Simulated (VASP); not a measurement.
A run of VASP 6.6.1 is set up as follows.

File INCAR:

```
SYSTEM = LuPd
ALGO     = Normal         ! electronic algorithm
EDIFF    = 1E-6           ! SCF threshold, eV
EDIFFG   = -0.002         ! ionic threshold
ENCUT    = 600            ! plane-wave cutoff, eV
GGA      = PS             ! functional
IBRION   = 2              ! ionic algorithm
ISIF     = 3              ! what is computed and relaxed
ISMEAR   = -1             ! smearing method
LASPH    = .True.         ! aspherical terms in the spheres
LCHARG   = .False.        ! write CHGCAR
LREAL    = .False.        ! projectors in reciprocal space
LWAVE    = .False.        ! write WAVECAR
NELM     = 100            ! most SCF steps
NSW      = 100            ! ionic steps
PREC     = Accurate       ! precision mode
PSTRESS  = 150.0        
SIGMA    = 0.05           ! smearing width, eV
```

KPOINTS

```
k-points
0
Gamma
  14 14 14
  0 0 0
```

The input POSCAR:

```
LuPd
1.0
    3.3879384126      0.0000000000      0.0000000000
    0.0000000000      3.3879384126      0.0000000000
    0.0000000000      0.0000000000      3.3879384126
Lu Pd
1 1
Direct
    0.0000000000      0.0000000000      0.0000000000
    0.5000000000      0.5000000000      0.5000000000
```

Potentials or basis: VASP PAW PBE potentials, release 64 (Lu, Pd).

Command:

```bash
$ cat potpaw_PBE.64/Lu/POTCAR potpaw_PBE.64/Pd/POTCAR > POTCAR
$ mpirun -np 1 vasp_std > vasp.out
```

(1) What does it give for the space group after relaxing (to 0.1 Å)?

(2) What does it give for the band gap on the k mesh?

## Answers

(1) Pm-3m (No. 221).

(2) zero (an odd number of electrons rules out a gap without spin polarisation).

Caveat: the cell is relaxed towards a set pressure, so the run minimises the enthalpy, not the energy; spin-orbit coupling is left out, which moves the levels of the heavy elements.

Run time: the PBEsol cell relaxation behind this (2 atoms in its input) took 9.2 min (wall time) on one MPI rank of Intel Xeon Platinum 8488C (Sapphire Rapids). The host was shared with other jobs, which can slow a run.
